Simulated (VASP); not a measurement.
# GaAs: molecular dynamics at constant enthalpy

GaAs, F-43m (no. 216), 24 atoms in the cell. PBEsol, molecular dynamics; PAW potentials As, Ga (PBE set).

Ensemble: NpH; Starting temperature (K): 600; Target pressure (GPa): 2.

## Input

INCAR:
```
GGA      = PS             # functional
PREC     = Normal         # precision mode
ENCUT    = 280            # plane-wave cutoff, eV
EDIFF    = 1E-5           # SCF threshold, eV
NELMIN   = 4            
NELM     = 60             # most SCF steps
ALGO     = Normal         # electronic algorithm
LREAL    = Auto         
LASPH    = True           # aspherical terms in the spheres
ISMEAR   = 0              # smearing method
SIGMA    = 0.05           # smearing width, eV
ISYM     = 0            
LWAVE    = False          # write WAVECAR
LCHARG   = False          # write CHGCAR
IBRION   = 0              # ionic algorithm
NSW      = 100            # ionic steps
POTIM    = 3.0            # step
TEBEG    = 600          
ISIF     = 3              # what is computed and relaxed
MDALGO   = 3            
LANGEVIN_GAMMA= 0 0          
LANGEVIN_GAMMA_L= 0            
PMASS    = 50           
PSTRESS  = 20           
RANDOM_SEED= 567022 0 0   
KPAR     = 2            
NCORE    = 4             
```

KPOINTS:
```
k-points
0
Monkhorst-Pack
  2 2 1
```

POSCAR:
```
GaAs
1.0
    0.0000000000      5.6537000000      5.6537000000
    5.6537000000      0.0000000000      5.6537000000
    8.4805500000      8.4805500000      0.0000000000
As Ga
12 12
Direct
    0.3750000000      0.3750000000      0.2500000000
    0.3750000000      0.3750000000      0.5833333333
    0.3750000000      0.3750000000      0.9166666667
    0.3750000000      0.8750000000      0.2500000000
    0.3750000000      0.8750000000      0.5833333333
    0.3750000000      0.8750000000      0.9166666667
    0.8750000000      0.3750000000      0.2500000000
    0.8750000000      0.3750000000      0.5833333333
    0.8750000000      0.3750000000      0.9166666667
    0.8750000000      0.8750000000      0.2500000000
    0.8750000000      0.8750000000      0.5833333333
    0.8750000000      0.8750000000      0.9166666667
    0.0000000000      0.0000000000      0.0000000000
    0.0000000000      0.0000000000      0.3333333333
    0.0000000000      0.0000000000      0.6666666667
    0.0000000000      0.5000000000      0.0000000000
    0.0000000000      0.5000000000      0.3333333333
    0.0000000000      0.5000000000      0.6666666667
    0.5000000000      0.0000000000      0.0000000000
    0.5000000000      0.0000000000      0.3333333333
    0.5000000000      0.0000000000      0.6666666667
    0.5000000000      0.5000000000      0.0000000000
    0.5000000000      0.5000000000      0.3333333333
    0.5000000000      0.5000000000      0.6666666667
```

Commands:
```
cat potpaw_PBE.64/As/POTCAR potpaw_PBE.64/Ga/POTCAR > POTCAR
mpirun -np 8 vasp_std > vasp.out
```

## Result

- Mean volume (Å³/atom): 22.574
- Mean temperature (K): 308
- Mean lengths of the cell vectors (Å): 7.918, 7.909, 12.355
- Mean pressure (GPa): 1.70
- Electronic steps per ionic step after the first: 5.0

REPORT:
```
MDALGO =   3
        LANGEVIN_GAMMA =     0.000    0.000
      LANGEVIN_GAMMA_L =     0.000
               SCALING =       0
                 CNEXP =     9.000   14.000
                 PMASS =    50.00000
   LATTICE_CONSTRAINTS =   T T T (X,Y,Z) = 9 degree(s) of freedom
           RANDOM_SEED =            567022                0                0

   original number of atomic DOF:         72
   number of independent constraints:      0
   number of active DOF:                  72

========================================
         MD step No.       1
========================================

  Atomic velocities initialized by STEP_tb

  Lattice velocities initialized by STEP_tb

   p_b>     20.000     14.380      3.667     18.047

   t_b>    600.000    600.998    310.980    568.774

  >Energies
                    E_tot             E_pot             E_kin               EPS                ES
   e_b>   -0.99568233E+02   -0.10155328E+03    0.19850447E+01    0.00000000E+00    0.00000000E+00

           RANDOM_SEED =            567022              324                0

[... steps left out ...]

========================================
         MD step No.     100
========================================

   p_b>     20.000     29.455      1.590     31.045

   t_b>    600.000    259.233    316.234    265.567

  >Energies
                    E_tot             E_pot             E_kin               EPS                ES
   e_b>   -0.99573252E+02   -0.10050009E+03    0.92683897E+00    0.00000000E+00    0.00000000E+00

           RANDOM_SEED =            567022            16362                0
```

OSZICAR:
```
N       E                     dE             d eps       ncg     rms          rms(c)
DAV:   1     0.276847250256E+03    0.27685E+03   -0.25150E+04   244   0.793E+02
DAV:   2    -0.828590905493E+02   -0.35971E+03   -0.34393E+03   302   0.157E+02
DAV:   3    -0.110087437196E+03   -0.27228E+02   -0.26883E+02   296   0.457E+01
DAV:   4    -0.110760890653E+03   -0.67345E+00   -0.66841E+00   312   0.723E+00
DAV:   5    -0.110770172403E+03   -0.92817E-02   -0.92639E-02   288   0.859E-01    0.137E+01
DAV:   6    -0.108882054366E+03    0.18881E+01   -0.24850E+00   296   0.365E+00    0.804E+00
DAV:   7    -0.108344387432E+03    0.53767E+00   -0.17443E+00   296   0.318E+00    0.145E+00
DAV:   8    -0.108318718956E+03    0.25668E-01   -0.17429E-01   296   0.108E+00    0.382E-01
DAV:   9    -0.108320779543E+03   -0.20606E-02   -0.87090E-03   280   0.317E-01    0.152E-01
DAV:  10    -0.108320786000E+03   -0.64577E-05   -0.19783E-04   304   0.403E-02    0.648E-02
DAV:  11    -0.108320945435E+03   -0.15943E-03   -0.19560E-04   264   0.459E-02    0.234E-02
DAV:  12    -0.108320944647E+03    0.78845E-06   -0.23407E-06   200   0.538E-03
[... left out ...]
[... last step whole ...]
       N       E                     dE             d eps       ncg     rms          rms(c)
DAV:   1    -0.107159870289E+03    0.15648E-01   -0.14415E-03   312   0.883E-01    0.137E-01
DAV:   2    -0.107159164006E+03    0.70628E-03   -0.19298E-03   257   0.121E-01    0.106E-01
DAV:   3    -0.107158532361E+03    0.63165E-03   -0.28922E-03   275   0.136E-01    0.452E-02
DAV:   4    -0.107158514897E+03    0.17464E-04   -0.21755E-04   280   0.457E-02    0.360E-02
DAV:   5    -0.107158504739E+03    0.10159E-04   -0.17739E-05   171   0.103E-02    0.246E-02
DAV:   6    -0.107158499107E+03    0.56321E-05   -0.28745E-05   153   0.118E-02
    100 T=   266. E= -.99573252E+02 F= -.10050009E+03 E0= -.10050009E+03  EK= 0.92684E+00 SP= 0.00E+00 SK= 0.00E+00
```

Limits: 300 fs of 24 atoms are too short for converged averages.

VASP 6.6.1 took 175 s on 8 cores (AMD EPYC 9R45 (Zen 5)), a shared host.
